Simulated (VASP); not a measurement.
# ZrAsRu (P-62m) in VASP: a series of runs

ZrAsRu is run at these levels: r2SCAN; tasks: single point.

All numbers are computed with VASP 6.6.1; they aren't measurements. Logs are shortened: lines on timing, memory, paths and dates and some standing lists are left out, and cuts for length are marked.

**1. The cell of the first run**

Symmetry: P-62m, No. 189, hexagonal system. Conventional cell: a = 6.467 Å, b = 6.467 Å, c = 3.839 Å, α = 90.00°, β = 90.00°, γ = 120.00°. Zr (site symmetry m2m) has 5 As at 2.70 to 2.73 Å and 6 Ru at 2.91 to 3.04 Å and 4 Zr at 3.36 Å within 3.6 Å. As (site symmetry -62m) has 6 Ru at 2.48 Å and 3 Zr at 2.70 Å within 3.3 Å. As (site symmetry -6) has 3 Ru at 2.50 Å and 6 Zr at 2.73 Å within 3.3 Å. Within 3.3 Å of Ru (site symmetry m2m) lie 4 As at 2.48 to 2.50 Å and 2 Ru at 2.73 Å and 6 Zr at 2.91 to 3.04 Å.

**2. Single point, r2SCAN**

POSCAR reads:

```
ZrAsRu
1.0
    6.4666260239      0.0000000000      0.0000000000
   -3.2333130119      5.6002624368      0.0000000000
    0.0000000000      0.0000000000      3.8389107769
Zr As Ru
3 3 3
Direct
    0.4180600000      0.4180600000      0.5000000000
    0.5819400000      0.0000000000      0.5000000000
    0.0000000000      0.5819400000      0.5000000000
    0.0000000000      0.0000000000      0.5000000000
    0.6666666667      0.3333333333      0.0000000000
    0.3333333333      0.6666666667      0.0000000000
    0.0000000000      0.2437340000      0.0000000000
    0.2437340000      0.0000000000      0.0000000000
    0.7562660000      0.7562660000      0.0000000000
```

INCAR.step1 reads:

```
SYSTEM = ZrAsRu
PREC = Accurate
ENCUT = 520
ISMEAR = -1
SIGMA = 0.15
LREAL = .FALSE.
LASPH = .TRUE.
NELM = 60
NBANDS = 56
GGA = PE
ALGO = Normal
EDIFF = 1E-4
LWAVE = .TRUE.
LCHARG = .FALSE.
```

INCAR.step2 reads:

```
SYSTEM = ZrAsRu
PREC = Accurate
ENCUT = 520
EDIFF = 1E-6
ISMEAR = -1
SIGMA = 0.15
LREAL = .FALSE.
LASPH = .TRUE.
NELM = 60
ALGO = Normal
ISIF = 2
LWAVE = .FALSE.
LCHARG = .TRUE.
METAGGA = R2SCAN
LMIXTAU = .TRUE.
LELF = .TRUE.
LVHAR = .TRUE.
NBANDS = 56
ISTART = 1
```

KPOINTS reads:

```
Automatic mesh
0
G
  5 5 7
  0 0 0
```

Potentials or basis: VASP PAW PBE potentials, release 64 (Zr_sv, As, Ru_pv).

Command:

```sh
$ cat potpaw_PBE.64/Zr_sv/POTCAR potpaw_PBE.64/As/POTCAR potpaw_PBE.64/Ru_pv/POTCAR > POTCAR
$ cp INCAR.step1 INCAR
$ mpirun -np 1 vasp_std > vasp.out
$ cp INCAR.step2 INCAR
$ mpirun -np 1 vasp_std > vasp.out
```

OUTCAR:

```text
SYSTEM = ZrAsRu
   PREC = Accurate
   ENCUT = 520
   EDIFF = 1E-6
   ISMEAR = -1
   LREAL = .FALSE.
   LASPH = .TRUE.
   NELM = 60
   ISIF = 2
   METAGGA = R2SCAN
   ISTART = 1

 ion  position               nearest neighbor table
   1  0.418  0.418  0.500-   4 2.70   5 2.73   5 2.73   6 2.73   6 2.73   9 2.91   9 2.91   7 3.04
                             7 3.04   8 3.04   8 3.04   3 3.36   3 3.36   2 3.36   2 3.36
   2  0.582  0.000  0.500-   4 2.70   5 2.73   5 2.73   6 2.73   6 2.73   8 2.91   8 2.91   9 3.04
                             9 3.04   7 3.04   7 3.04   1 3.36   3 3.36   1 3.36   3 3.36
   3  0.000  0.582  0.500-   4 2.70   6 2.73   6 2.73   5 2.73   5 2.73   7 2.91   7 2.91   9 3.04
                             9 3.04   8 3.04   8 3.04   1 3.36   1 3.36   2 3.36   2 3.36
   4  0.000  0.000  0.500-   8 2.48   8 2.48   7 2.48   7 2.48   9 2.48   9 2.48   2 2.70   3 2.70
                             1 2.70
   5  0.667  0.333  0.000-   7 2.50   8 2.50   9 2.50   1 2.73   1 2.73   3 2.73   3 2.73   2 2.73
                             2 2.73
   6  0.333  0.667  0.000-   9 2.50   8 2.50   7 2.50   3 2.73   3 2.73   1 2.73   1 2.73   2 2.73
                             2 2.73
   7  0.000  0.244  0.000-   4 2.48   4 2.48   5 2.50   6 2.50   8 2.73   9 2.73   3 2.91   3 2.91
                             1 3.04   1 3.04   2 3.04   2 3.04
   8  0.244  0.000  0.000-   4 2.48   4 2.48   6 2.50   5 2.50   7 2.73   9 2.73   2 2.91   2 2.91
                             1 3.04   1 3.04   3 3.04   3 3.04
   9  0.756  0.756  0.000-   4 2.48   4 2.48   6 2.50   5 2.50   8 2.73   7 2.73   1 2.91   1 2.91
                             3 3.04   3 3.04   2 3.04   2 3.04

  LATTYP: Found a hexagonal cell.
 ALAT       =     6.4666260239
 C/A-ratio  =     0.5936497275

  Lattice vectors:

 A1 = (   6.4666260239,   0.0000000000,   0.0000000000)
 A2 = (  -3.2333130119,   5.6002624368,   0.0000000000)
 A3 = (   0.0000000000,   0.0000000000,   3.8389107769)

Analysis of symmetry for initial positions (statically):
=====================================================================
 Subroutine PRICEL returns:
 Original cell was already a primitive cell.

 Routine SETGRP: Setting up the symmetry group for a
 hexagonal supercell.

 Subroutine GETGRP returns: Found 12 space group operations
 (whereof 12 operations were pure point group operations)
 out of a pool of 24 trial point group operations.

The static configuration has the point symmetry D_3h.

Analysis of symmetry for dynamics (positions and initial velocities):
=====================================================================
[... 127 lines left out ...]
   POTIM  = 0.5000    time-step for ionic-motion
   TEBEG  =    0.0;   TEEND  =   0.0 temperature during run
   PSTRESS=    0.0 pullay stress
   NELECT =      93.0000    total number of electrons
   NUPDOWN=      -1.0000    fix difference up-down
   EMIN   =  10.00;   EMAX   =-10.00  energy-range for DOS
   EFERMI =   0.00;   METHOD = LEGACY
   ISMEAR =    -1;   SIGMA  =   0.15  broadening in eV -4-tet -1-fermi 0-gaus
   EFERMI_NEDOS =   21; number of points for ismear=-14 and -15
   IALGO  =     38    algorithm
   IMIX   =      4    mixing-type and parameters
     AMIX     =   0.40;   BMIX     =  1.00
     AMIX_MAG =   1.60;   BMIX_MAG =  1.00
  volume/ion in A,a.u.               =      15.45       104.24
  Fermi-wavevector in a.u.,A,eV,Ry     =   1.431763  2.705640 27.891194  2.049945
  Thomas-Fermi vector in A             =   2.551464
   LORBIT       =      0    0 simple, 1 ext, 2 COOP (PROOUT), +10 PAW based schemes
   METAGGA = R2SCAN    functional components
   LHFCALC =     F    Hartree Fock is set to
   AEXX    =    0.0000 exact exchange contribution
   IVDW    =     0    specifies the selected vdW correction
   LEPSILON=     F    determine dielectric tensor
   LRPA    =     F    only Hartree local field effects (RPA)
 non-spin polarized calculation
  energy-cutoff  :      520.00
  volume of cell :      139.03
 maximum number of plane-waves:      3758
   NGX = 25   NGY = 25   NGZ = 15

 number of electron      93.0000010 magnetization

 Free energy of the ion-electron system (eV)
  ---------------------------------------------------
  ext. energy  EPLUGINS =         0.00000000
  ---------------------------------------------------
  free energy    TOTEN  =      -197.00238548 eV

  energy without entropy =     -196.67465488  energy(sigma->0) =     -196.83852018

 E-fermi :  11.7466     XC(G=0): -13.6231

 val. band max:       11.7465240143   @ k =   0.2000  -0.0000   0.1429
 cond. band min:      11.7530392625   @ k =   0.2000   0.2000   0.0000
 fundamental gap:      0.0065152482
 Fermi energy:        11.7466124406

 k-point     1 :       0.0000    0.0000    0.0000
  band No.  band energies     occupation
      1     -39.1227      2.00000
      2     -39.0773      2.00000
      3     -39.0773      2.00000
      4     -32.6806      2.00000
      5     -32.4350      2.00000
      6     -32.4350      2.00000
[... 1169 lines left out ...]
     55      14.7492      0.00000
     56      14.7743      0.00000

------------------------ aborting loop because EDIFF is reached ----------------------------------------

  FORCE on cell =-STRESS in cart. coord.  units (eV):
  Direction    XX          YY          ZZ          XY          YZ          ZX
  --------------------------------------------------------------------------------------
  -------------------------------------------------------------------------------------
  Total       12.6544208     12.6544209     12.3994415      0.0000000     -0.0000000      0.0000000
  in kB      145.8339743    145.8339755    142.8955030      0.0000000     -0.0000000      0.0000000
  external PRESSURE =     144.8544842 kB  Pullay stress =       0.0000000 kB

 VOLUME and BASIS-vectors are now :
 -----------------------------------------------------------------------------
  energy-cutoff  :      520.00
  volume of cell :      139.03
      direct lattice vectors                 reciprocal lattice vectors
     6.466626024  0.000000000  0.000000000     0.154640147  0.089281530  0.000000000
    -3.233313012  5.600262437  0.000000000     0.000000000  0.178563060  0.000000000
     0.000000000  0.000000000  3.838910777     0.000000000  0.000000000  0.260490555

 POSITION                                       TOTAL-FORCE (eV/Angst)
 -----------------------------------------------------------------------------------
      1.35172      2.34125      1.91946         0.009191      0.015919      0.000000
      3.76319      0.00000      1.91946        -0.018382     -0.000000      0.000000
     -1.88159      3.25902      1.91946         0.009191     -0.015919      0.000000
      0.00000      0.00000      1.91946         0.000000     -0.000000      0.000000
      3.23331      1.86675      0.00000        -0.000000     -0.000000      0.000000
     -0.00000      3.73351      0.00000         0.000000     -0.000000      0.000000
     -0.78807      1.36497      0.00000        -0.102905      0.178237      0.000000
      1.57614      0.00000      0.00000         0.205810     -0.000000     -0.000000
      2.44524      4.23529      0.00000        -0.102905     -0.178237     -0.000000
 -----------------------------------------------------------------------------------
    total drift:                                0.000011      0.000018      0.000000

  FREE ENERGIE OF THE ION-ELECTRON SYSTEM (eV)
  ---------------------------------------------------
  free  energy   TOTEN  =      -197.0023854836 eV

  energy  without entropy=     -196.6746548775  energy(sigma->0) =     -196.83852018
```

OUTCAR.step1:

```text
SYSTEM = ZrAsRu
   PREC = Accurate
   ENCUT = 520
   ISMEAR = -1
   LREAL = .FALSE.
   LASPH = .TRUE.
[... 1430 lines left out ...]
     -0.78807      1.36497      0.00000        -0.085856      0.148707      0.000000
      1.57614      0.00000      0.00000         0.171712      0.000000      0.000000
      2.44524      4.23529      0.00000        -0.085856     -0.148707     -0.000000
 -----------------------------------------------------------------------------------
    total drift:                                0.000000     -0.000000      0.000000

  FREE ENERGIE OF THE ION-ELECTRON SYSTEM (eV)
  ---------------------------------------------------
  free  energy   TOTEN  =       -74.6375191883 eV

  energy  without entropy=      -74.2852203971  energy(sigma->0) =      -74.46136979
```

OSZICAR.step1:

```text
N       E                     dE             d eps       ncg     rms          rms(c)
DAV:   1     0.102146918778E+04    0.10215E+04   -0.51368E+04  2256   0.169E+03
DAV:   2    -0.792364140679E+01   -0.10294E+04   -0.10013E+04  2384   0.508E+02
DAV:   3    -0.735484045456E+02   -0.65625E+02   -0.64086E+02  3232   0.109E+02
DAV:   4    -0.778681680400E+02   -0.43198E+01   -0.43016E+01  3328   0.211E+01
DAV:   5    -0.779947992472E+02   -0.12663E+00   -0.12658E+00  2928   0.399E+00    0.358E+01
DAV:   6    -0.749266638691E+02    0.30681E+01   -0.86384E+00  2896   0.136E+01    0.140E+01
DAV:   7    -0.747266980604E+02    0.19997E+00   -0.24698E+00  3104   0.536E+00    0.397E+00
DAV:   8    -0.746516279483E+02    0.75070E-01   -0.48605E-01  3072   0.317E+00    0.223E+00
DAV:   9    -0.746391611443E+02    0.12467E-01   -0.14043E-01  2704   0.149E+00    0.502E-01
DAV:  10    -0.746372802140E+02    0.18809E-02   -0.14720E-02  2552   0.451E-01    0.228E-01
DAV:  11    -0.746375410375E+02   -0.26082E-03   -0.18261E-03  2984   0.219E-01    0.405E-02
DAV:  12    -0.746375191883E+02    0.21849E-04   -0.27235E-04  2192   0.557E-02
   1 F= -.74637519E+02 E0= -.74461370E+02  d E =-.352299E+00
```

It took 4 min on 1 thread of Intel Xeon 6975P-C (Granite Rapids), shared host; peak memory 0.36 GiB.

Results:

```
Free energy            : -197.0024 eV
Pressure               : 14.5 GPa
Largest force          : 0.206 eV/Å
Band gap on the k mesh : zero (an odd number of electrons rules out a gap without spin polarisation)
```

Forces on the atoms (eV/Å):
```
Zr   0.009  0.016  0.000
Zr  -0.018  0.000  0.000
Zr   0.009 -0.016  0.000
As   0.000  0.000  0.000
As   0.000  0.000  0.000
As   0.000  0.000  0.000
Ru  -0.103  0.178  0.000
Ru   0.206  0.000  0.000
Ru  -0.103 -0.178  0.000
```

Caveat: the cell stands under pressure; the PAW data sets were made with another functional, which shifts forces and pressure a little.

**3. Single point, r2SCAN**

This run uses another cell than the first one, of 15.78 Å³/atom.

POSCAR: that of step 2 with these lines changed.

```diff
@@ -2,5 +2,5 @@
 1.0
-    6.4666260239      0.0000000000      0.0000000000
-   -3.2333130119      5.6002624368      0.0000000000
-    0.0000000000      0.0000000000      3.8389107769
+    6.5121671442      0.0000000000      0.0000000000
+   -3.2560835721      5.6397022041      0.0000000000
+    0.0000000000      0.0000000000      3.8659462506
 Zr As Ru
```

INCAR.step1 reads:

```
SYSTEM = ZrAsRu
PREC = Accurate
ENCUT = 520
ISMEAR = -1
SIGMA = 0.15
LREAL = .False.
LASPH = .True.
NELM = 80
NBANDS = 56
GGA = PE
ALGO = Normal
EDIFF = 1E-4
LWAVE = .True.
LCHARG = .False.
```

INCAR.step2 reads:

```
SYSTEM = ZrAsRu
PREC = Accurate
ENCUT = 520
EDIFF = 1E-6
ISMEAR = -1
SIGMA = 0.15
LREAL = .False.
LASPH = .True.
NELM = 80
ALGO = Normal
ISIF = 2
LWAVE = .False.
LCHARG = .False.
METAGGA = R2SCAN
LMIXTAU = .True.
NBANDS = 56
ISTART = 1
```

KPOINTS reads:

```
regular mesh
0
Gamma
  5 5 7
  0 0 0
```

Potentials or basis: VASP PAW PBE potentials, release 64 (Zr_sv, As, Ru_pv).

Command:

```sh
$ cat potpaw_PBE.64/Zr_sv/POTCAR potpaw_PBE.64/As/POTCAR potpaw_PBE.64/Ru_pv/POTCAR > POTCAR
$ cp INCAR.step1 INCAR
$ mpirun -np 1 vasp_std > vasp.out
$ cp INCAR.step2 INCAR
$ mpirun -np 1 vasp_std > vasp.out
```

Wall time 3.9 min (1 thread of Intel Xeon 6975P-C (Granite Rapids), shared host); peak memory 0.36 GiB.

The run converged. Its results:

| Property | Result |
| --- | --- |
| Free energy | -197.2206 eV |
| Pressure | 9.2 GPa |
| Largest force | 0.165 eV/Å |
| Band gap on the k mesh | zero (an odd number of electrons rules out a gap without spin polarisation) |

Forces in eV/Å, atoms in the order of the input:
```
Zr   0.000  0.000  0.000
Zr   0.001  0.000  0.000
Zr   0.000  0.000  0.000
As   0.000  0.000  0.000
As   0.000  0.000  0.000
As   0.000  0.000  0.000
Ru  -0.083  0.143  0.000
Ru   0.165  0.000  0.000
Ru  -0.083 -0.143  0.000
```

Stress tensor (GPa, compression positive):
```
9.22 0.00 0.00
0.00 9.22 0.00
0.00 0.00 9.06
```

Levels at points of the mesh, in eV from the Fermi level:
```csv
k point,band 44,band 45,band 46,band 47,band 48,band 49,band 50,band 51
"(0.00, 0.00, 0.00)",-0.68,-0.11,-0.11,-0.06,0.50,0.90,0.90,1.05
```

Caveat: the cell stands under pressure; the PAW data sets were made with another functional, which shifts forces and pressure a little.

**4. Single point, r2SCAN**

This run uses another cell than the first one, of 16.10 Å³/atom.

POSCAR: that of step 3 with these lines changed.

```diff
@@ -2,5 +2,5 @@
 1.0
-    6.5121671442      0.0000000000      0.0000000000
-   -3.2560835721      5.6397022041      0.0000000000
-    0.0000000000      0.0000000000      3.8659462506
+    6.5570800610      0.0000000000      0.0000000000
+   -3.2785400305      5.6785979311      0.0000000000
+    0.0000000000      0.0000000000      3.8926087914
 Zr As Ru
```

INCAR.step1 reads:

```
ALGO = Normal
EDIFF = 1E-4
ENCUT = 520
GGA = PE
ISMEAR = -1
LASPH = True
LCHARG = False
LREAL = False
LWAVE = True
NBANDS = 56
NELM = 100
PREC = Accurate
SIGMA = 0.15
```

INCAR.step2 reads:

```
ALGO = Normal
EDIFF = 1E-6
ENCUT = 520
ISIF = 2
ISMEAR = -1
ISTART = 1
LASPH = True
LCHARG = False
LMIXTAU = True
LREAL = False
LWAVE = False
METAGGA = R2SCAN
NBANDS = 56
NELM = 100
PREC = Accurate
SIGMA = 0.15
```

KPOINTS reads:

```
k-points
0
Gamma
  5 5 7
```

Command:

```sh
$ cat potpaw_PBE.64/Zr_sv/POTCAR potpaw_PBE.64/As/POTCAR potpaw_PBE.64/Ru_pv/POTCAR > POTCAR
$ cp INCAR.step1 INCAR
$ mpirun -np 1 vasp_std > vasp.out
$ cp INCAR.step2 INCAR
$ mpirun -np 1 vasp_std > vasp.out
```

It took 4.7 min on 1 thread of Intel Xeon 6975P-C (Granite Rapids), shared host; peak memory 0.38 GiB.

Results (log left out):

```yaml
Free_energy: -197.3458 eV
Pressure: 4.4 GPa
Largest_force: 0.129 eV/Å
Band_gap_on_the_k_mesh: zero (an odd number of electrons rules out a gap without spin polarisation)
```

Forces in eV/Å, atoms in the order of the input:
```
Zr  -0.009 -0.016  0.000
Zr   0.018  0.000  0.000
Zr  -0.009  0.016  0.000
As   0.000  0.000  0.000
As   0.000  0.000  0.000
As   0.000  0.000  0.000
Ru  -0.065  0.112  0.000
Ru   0.129  0.000  0.000
Ru  -0.065 -0.112  0.000
```

Levels at points of the mesh, in eV from the Fermi level:
```
           k point  band 44  band 45  band 46  band 47  band 48  band 49  band 50  band 51
(0.00, 0.00, 0.00)    -0.67    -0.11    -0.11    -0.07     0.48     0.89     0.89     0.95
```

Caveat: the cell stands under pressure; the PAW data sets were made with another functional, which shifts forces and pressure a little.

**5. The runs side by side**

```csv
cell,gap on the mesh (eV),pressure (GPa),largest force (eV/Å)
"a = 6.467, b = 6.467, c = 3.839 Å, angles 90.0, 90.0, 120.0°, 9 atoms",none,14.5,0.21
"a = 6.512, b = 6.512, c = 3.866 Å, angles 90.0, 90.0, 120.0°, 9 atoms",none,9.2,0.17
"a = 6.557, b = 6.557, c = 3.893 Å, angles 90.0, 90.0, 120.0°, 9 atoms",none,4.4,0.13
```

Alike in all rows: task single point; level r2SCAN; potentials or basis VASP PAW PBE potentials, release 64 (Zr_sv, As, Ru_pv); no spin polarisation; k mesh 5 × 5 × 7; cutoff (eV) 520; smearing fermi-dirac 0.15 eV.

Caveats: the cell stands under pressure; the PAW data sets were made with another functional, which shifts forces and pressure a little.

Absolute energies hang on the potentials; compare differences alone.
